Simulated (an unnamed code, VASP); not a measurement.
# BaS: VASP beside the unnamed code, part 2 of 2

Aim: how closely do two programs agree when they are given the same cell, functional and k mesh? The cell is taken from a series of VASP runs on this material, whose earlier steps may have relaxed, scaled or displaced it; both programs get it as it stands. Other levels of theory on this material are compared in a session of their own.

VASP 6.6.1 and the unnamed code.

So far. Step 2 (VASP: band structure, PBE, spin-orbit coupling): The run ends at a pressure of 1.42 GPa.

## (3) the unnamed code: band structure, PBE, spin-orbit coupling

Level of this step: the unnamed code beside VASP: Kohn-Sham DFT, plane waves, PBE, spin-orbit coupling (unnamed code).

The unnamed code runs on its fully relativistic PAW (standard-fr) files.

The same cell, functional, mesh and smearing now go to the unnamed code, which takes its cutoff from its data sets.

input.yaml

```yaml
crystal:
  lattice:
    - [0.0, 3.19375, 3.19375]
    - [3.19375, 0.0, 3.19375]
    - [3.19375, 3.19375, 0.0]
  atoms:
    - { symbol: Ba, position: [0.0, 0.0, 0.0] }
    - { symbol: S, position: [0.5, 0.5, 0.5] }
hamiltonian:
  xc: pbe
  pseudopotentials: { kind: paw_fr }
magnetization:
  noncollinear: true
  spin_orbit: true
kpoints:
  mp_grid: { grid: [8, 8, 8] }
  band_path:
    path:
      - [0.0, 0.0, 0.0]
      - [0.16667, 0.0, 0.16667]
      - [0.33333, 0.0, 0.33333]
      - [0.5, 0.0, 0.5]
      - [0.5, 0.08333, 0.58333]
      - [0.5, 0.18333, 0.68333]
      - [0.5, 0.25, 0.75]
      - [0.45, 0.3, 0.75]
      - [0.40833, 0.34167, 0.75]
      - [0.35, 0.35, 0.7]
      - [0.225, 0.225, 0.45]
      - [0.075, 0.075, 0.15]
      - [0.03333, 0.03333, 0.03333]
      - [0.23333, 0.23333, 0.23333]
      - [0.4, 0.4, 0.4]
      - [0.51667, 0.46667, 0.51667]
      - [0.55833, 0.38333, 0.55833]
      - [0.60833, 0.28333, 0.60833]
      - [0.60833, 0.25, 0.64167]
      - [0.55833, 0.25, 0.69167]
      - [0.51667, 0.25, 0.73333]
      - [0.5, 0.3, 0.7]
      - [0.5, 0.38333, 0.61667]
      - [0.5, 0.48333, 0.51667]
      - [0.475, 0.475, 0.55]
      - [0.425, 0.425, 0.65]
      - [0.38333, 0.38333, 0.73333]
      - [0.59167, 0.18333, 0.59167]
      - [0.55, 0.1, 0.55]
      - [0.5, 0.0, 0.5]
    npoints: 1
scf:
  occupations: { method: gaussian, width: 0.02 }
  n_extra_bands: 14
output:
  forces: true
  stress: true
  eigenvalues: true
```

Command:

```sh
$ dft run input.yaml --threads 2 --pin off --max-ram 4608MiB --backend cpu --events-out ev --progress --plain --runs-dir out
```

Numbers of over 12 decimals in the logs are rounded to 6 here.

What it wrote:

```text
scf.n_extra_bands = 14 over 16 filled bands (N_el = 16.0): the run solves 30 bands
Engine: dft, aarch64-unknown-linux-gnu
Pseudopotentials: kind: paw_fr
Pseudopotential: Ba, paw_fr, valence charge 10, recommended cutoff 420 eV (normal), Ba.paw#standard-fr
Pseudopotential: S, paw_fr, valence charge 6, recommended cutoff 420 eV (normal), S.paw#standard-fr
Functional definition: PBE
  parameter kappa = 0.804
  parameter beta = 0.066725
  exchange = pbe_x(kappa = kappa, mu = beta*pi^2/3)
  correlation = pbe_c(beta = beta)
non-collinear run that drives no moment, with spin-orbit: no starting moment large enough to seed its density (crystal.atoms[].spin), no starting occupations that ask for one, no magnetisation constraint and no magnetic field, so the semilocal B_xc is pinned to zero
Crystal: 2 atoms, lattice volume = 65.153 Å³
Basis set: ecut = 420 eV, 1243 PW (Γ), exchange–correlation on 64×64×64 points (8 copies of the dense FFT grid, shifted against one another)
Bands: 30, of which v1, the nominal top of the filled ones, is band 16 counted from 1 (15 counted from 0)
Symmetry: 48 space group operations + 48 with time reversal
Magnetic group: BNS 225.117 (UNI 1619), of the structure as read, at distance tolerance 4.0e-5 Å
k-points: 29 of 512
Projection manifold: j_resolved (fully-relativistic pseudo-atomic orbitals)
Non-local potential: Ba, projectors of the file, l = 0: 3, l = 1: 4, l = 2: 4, l = 3: 4
Non-local potential: S, projectors of the file, l = 0: 2, l = 1: 4, l = 2: 4
PAW form: soft (Blöchl's): semilocal exchange-correlation on the pseudo side does not see the compensation charge
PAW one-centre angular grid: Ba, 194 points (default); XC on 64 Gauss nodes
PAW one-centre angular grid: S, 110 points (default); XC on 64 Gauss nodes
Initial density: superposition of atomic densities (chi_scale 0.1, normalization cell, long waves kept (reshape's long-wave potential 0.00 eV rms))
Initial wavefunctions: pseudopotential atomic-orbital guess
Functional: x = pbe(κ = 0.804, μ = 0.219515), c = pbe(β = 0.066725)
SCF iter   1: F=—  HF=-6860.719873 eV  |F-HF|=—  |Δ(HF+E_count)|=         —  Δρ=2.16e-2  dr2=4.91e-1  dr2_m=0.00e0 (ungated)  ethr=3.10e-3  |M|=0.00e0 ∫|m|=0.00e0 μB  |m|>n=0.0e0 m-floor=0.0e0 τ_xc=0.0e0  β_m=0.30  ⟨swp⟩=10.0  Hψ=2764  notcnv=0  defer=66
preconditioner: auto → none  [insulator: Δε(μ)=1.797 eV  Ē_g=12.980 eV  σ=0.020 eV  W_gap=1.00  n_scr=14 (ndim 8)  ℏωp=17.2 eV  f_vac=0.000  D(μ)=0.00/eV (n_scr^D=0)  ε∞_Penn≈2.8]
SCF iter   2: F=—  HF=-6860.622231 eV  |F-HF|=—  |Δ(HF+E_count)|=   9.76e-2  Δρ=1.28e-2  dr2=1.63e-1  dr2_m=0.00e0 (ungated)  ethr=3.07e-3  |M|=0.00e0 ∫|m|=0.00e0 μB  |m|>n=0.0e0 m-floor=0.0e0 τ_xc=0.0e0  β_m=0.47  ⟨swp⟩=2.7  Hψ=679  notcnv=0  defer=220
SCF iter   3: F=—  HF=-6860.620745 eV  |F-HF|=—  |Δ(HF+E_count)|=   1.49e-3  Δρ=4.71e-3  dr2=1.48e-2  dr2_m=0.00e0 (ungated)  ethr=1.02e-3  |M|=0.00e0 ∫|m|=0.00e0 μB  |m|>n=0.0e0 m-floor=0.0e0 τ_xc=0.0e0  β_m=0.51  ⟨swp⟩=3.0  Hψ=643  notcnv=0  defer=220
SCF iter   4: F=—  HF=-6860.627237 eV  |F-HF|=—  |Δ(HF+E_count)|=   6.49e-3  Δρ=1.23e-3  dr2=1.12e-3  dr2_m=0.00e0 (ungated)  ethr=9.24e-5  |M|=0.00e0 ∫|m|=0.00e0 μB  |m|>n=0.0e0 m-floor=0.0e0 τ_xc=0.0e0  β_m=0.61  ⟨swp⟩=2.4  Hψ=544  notcnv=0  defer=220
SCF iter   5: F=—  HF=-6860.628065 eV  |F-HF|=—  |Δ(HF+E_count)|=   8.29e-4  Δρ=1.37e-4  dr2=5.77e-6  dr2_m=0.00e0 (ungated)  ethr=7.03e-6  |M|=0.00e0 ∫|m|=0.00e0 μB  |m|>n=0.0e0 m-floor=0.0e0 τ_xc=0.0e0  β_m=0.78  ⟨swp⟩=3.9  Hψ=708  notcnv=0  defer=220
SCF iter   6: F=—  HF=-6860.628077 eV  |F-HF|=—  |Δ(HF+E_count)|=   1.16e-5  Δρ=1.87e-5  dr2=1.84e-7  dr2_m=0.00e0 (ungated)  ethr=3.61e-8  |M|=0.00e0 ∫|m|=0.00e0 μB  |m|>n=0.0e0 m-floor=0.0e0 τ_xc=0.0e0  β_m=0.89  ⟨swp⟩=2.7  Hψ=640  notcnv=0  defer=220
SCF iter   7: F=-6860.628077 eV  HF=-6860.628077 eV  |F-HF|=7.19e-11  |Δ(HF+E_count)|=   4.92e-7  Δρ=1.52e-6  dr2=2.82e-9  dr2_m=0.00e0 (ungated)  ethr=6.25e-10  |M|=0.00e0 ∫|m|=0.00e0 μB  |m|>n=0.0e0 m-floor=0.0e0 τ_xc=0.0e0  ⟨swp⟩=15.2  Hψ=3242  notcnv=0
SCF 1 converged in 7 iterations: F = -6860.628077 eV  dr2 = 2.82e-9
  greatest PAW one-centre occupation: 0.955 electrons in one spin orbital (limit 2), on the Ba atom at site 0 (counted from 0), in its partial waves of l = 0
NSCF: frozen V_eff on 30 k-points
SCF converged after 7 iterations
Magnetization: |M| = 0.0000 μB,  M = (+0.0000, +0.0000, +0.0000) μB
Absolute magnetization: 0.0000 μB (∫|m|)
  site 0: m = (+0.0000, +0.0000, +0.0000) μB, |m| = 0.0000 μB  (R = 1.32 Å)
  site 1: m = (+0.0000, +0.0000, +0.0000) μB, |m| = 0.0000 μB  (R = 1.32 Å)
Free energy (F): -6860.628077 eV
Harris-Foulkes:  -6860.628077 eV  (|F-HF|=7.19e-11)
Internal energy: -6860.628077 eV  (E = F + TS)
E sigma→0 (E₀):  -6860.628077 eV
Fermi energy:    6.915654 eV
--- Per-component energies (eV) ---
  E_band       = -51.199593
  E_kinetic    = 276.612092
  E_local      = -402.478964  (includes V_loc(G=0)·N_el)
  E_nonlocal   = 85.146874
  E_hartree    = 127.696027
  E_xc         = -266.677184
  E_vxc        = -224.907945  (∫ρ·V_xc dr)
  E_paw        = -5830.689357  (= ΣΔE_a)
  E_vpaw       = -40.963073  (= ΣTr[D̂ρ^β])
  E_aug_tail   = -0.000000  (compensation charges beyond the density's cutoff)
  E_ewald      = -850.237565
  E_smearing   = -0.000000  (= −TS)
  E_closure    = -0.000000  (closes the sum)
  Σ components = -6860.628077   (vs F -6860.628077, Δ=0.00e0)
--- Forces (eV/Å), atoms counted from 1 ---
  atom   1  Ba    -0.00000000     0.00000000     0.00000000
  atom   2  S      0.00000000     0.00000000     0.00000000
  max |Σ_I F_I| component: 5.88e-30 eV/Å
--- Stress (GPa, compression-positive) ---
        0.824333      -0.000000       0.000000
       -0.000000       0.824333      -0.000000
        0.000000      -0.000000       0.824333
  P = ⅓ Tr σ = 0.8243 GPa (8.243 kbar)
--- Band table (eV; the first three rows and the last of 29) ---
  k-point 0: bands = [... 12 lower, 5.8350, 5.8350, 5.8350, 5.8350, 9.4802, 9.4802, 9.7347, 9.7347, ... 10 higher]
  k-point 1: bands = [... 12 lower, 5.5737, 5.5737, 5.6360, 5.6360, 9.7241, 9.7241, 9.9587, 9.9587, ... 10 higher]
  k-point 2: bands = [... 12 lower, 5.1850, 5.1850, 5.2380, 5.2380, 9.9129, 9.9129, 10.5838, 10.5838, ... 10 higher]
  k-point 28: bands = [... 12 lower, 5.2962, 5.2962, 5.4362, 5.4362, 10.0713, 10.0713, 10.1049, 10.1049, ... 10 higher]
```

It took 17 s on 2 threads of Arm Neoverse N1, shared host; peak memory 0.47 GiB; 34 s of CPU time.

Reading the cycles: dr2 is the Hartree energy of the density residual (eV), the measure of convergence; HF is the Harris–Foulkes estimate of the energy, which meets the free energy F at convergence.

## (4) Differences

Known differences besides the potentials themselves: spin-orbit coupling enters by fully relativistic files in the unnamed code and inside the spheres in VASP; the cutoff is 420 eV in the unnamed code and 400 eV in VASP. Total energies have different zeros and are not compared.

Both answers:

```tsv
quantity	unnamed code	VASP	difference
pressure (GPa)	0.82	1.42	-0.59
gap over the path points (eV)	2.161	2.056	+0.105
```

Levels at points of the path, from each program's valence-band top (eV; 6 filled, then empty):

```tsv
k (reciprocal lattice)	unnamed code	VASP
0.000 0.000 0.000	-0.14 -0.14 0.00 0.00 0.00 0.00 3.65 3.65 3.90 3.90 3.90 3.90	-0.14 -0.14 0.00 0.00 0.00 0.00 3.55 3.55 3.79 3.79 3.79 3.79
0.167 0.000 0.167	-1.01 -1.01 -0.20 -0.20 -0.09 -0.09 3.29 3.29 4.30 4.30 4.77 4.77	-1.06 -1.06 -0.22 -0.22 -0.11 -0.11 3.20 3.20 4.20 4.20 4.71 4.71
0.333 0.000 0.333	-1.10 -1.10 -0.26 -0.26 -0.11 -0.11 2.47 2.47 5.26 5.26 5.62 5.62	-1.18 -1.18 -0.29 -0.29 -0.14 -0.14 2.37 2.37 5.19 5.19 5.54 5.54
0.500 0.000 0.500	-0.52 -0.52 -0.21 -0.21 -0.07 -0.07 2.16 2.16 5.99 5.99 6.08 6.08	-0.59 -0.59 -0.24 -0.24 -0.10 -0.10 2.06 2.06 5.88 5.88 5.97 5.97
0.500 0.083 0.583	-0.55 -0.55 -0.40 -0.40 -0.20 -0.20 2.45 2.45 6.08 6.08 6.53 6.53	-0.61 -0.61 -0.45 -0.45 -0.24 -0.24 2.36 2.36 5.98 5.98 6.44 6.44
0.500 0.183 0.683	-0.97 -0.97 -0.53 -0.53 -0.36 -0.36 3.40 3.40 5.21 5.21 6.25 6.25	-1.03 -1.03 -0.60 -0.60 -0.42 -0.42 3.35 3.35 5.23 5.23 6.16 6.16
0.500 0.250 0.750	-1.10 -1.10 -0.54 -0.54 -0.40 -0.40 4.24 4.24 4.27 4.27 6.32 6.32	-1.17 -1.17 -0.61 -0.61 -0.46 -0.46 4.22 4.22 4.25 4.25 6.24 6.24
0.450 0.300 0.750	-1.06 -1.06 -0.56 -0.56 -0.43 -0.43 3.67 3.67 4.98 4.98 6.39 6.39	-1.12 -1.12 -0.62 -0.62 -0.49 -0.49 3.63 3.63 4.99 4.99 6.31 6.31
0.408 0.342 0.750	-0.98 -0.98 -0.58 -0.58 -0.48 -0.48 3.37 3.37 5.60 5.60 6.56 6.56	-1.04 -1.04 -0.65 -0.65 -0.55 -0.55 3.32 3.32 5.62 5.62 6.47 6.47
0.350 0.350 0.700	-1.13 -1.13 -0.72 -0.72 -0.51 -0.51 3.73 3.73 5.54 5.54 6.40 6.40	-1.21 -1.21 -0.78 -0.78 -0.58 -0.58 3.68 3.68 5.57 5.57 6.38 6.38
```

Among the levels compared at these points, filled levels agree within 85 meV and empty ones within 110 meV.

## (5) Results

* difference in gap over the path points (band structure, PBE, spin-orbit coupling): 0.11 eV
* difference in pressure (band structure, PBE, spin-orbit coupling): -0.59 GPa

**Reading.** The difference in gap over the path points is 0.11 eV (band structure, PBE, spin-orbit coupling), beyond the 0.08 eV picked in this series as the mark of a large difference. 11 further runs of this series are not shown here. How closely two codes agree says nothing of how well the functional describes the real material.

[Lines on the potential files, build, host, timing and source positions are cut from VASP's logs without a mark.]

[Logs are printed without paths, hosts, clocks, repeated set-up lines and the standing remarks that a program may print on its own settings, such as how far it seeks lower states.]

[Hosts, paths, dates, database ids (printed as entryN), source tags and the programs' standing remarks are cut or masked in the printed files.]
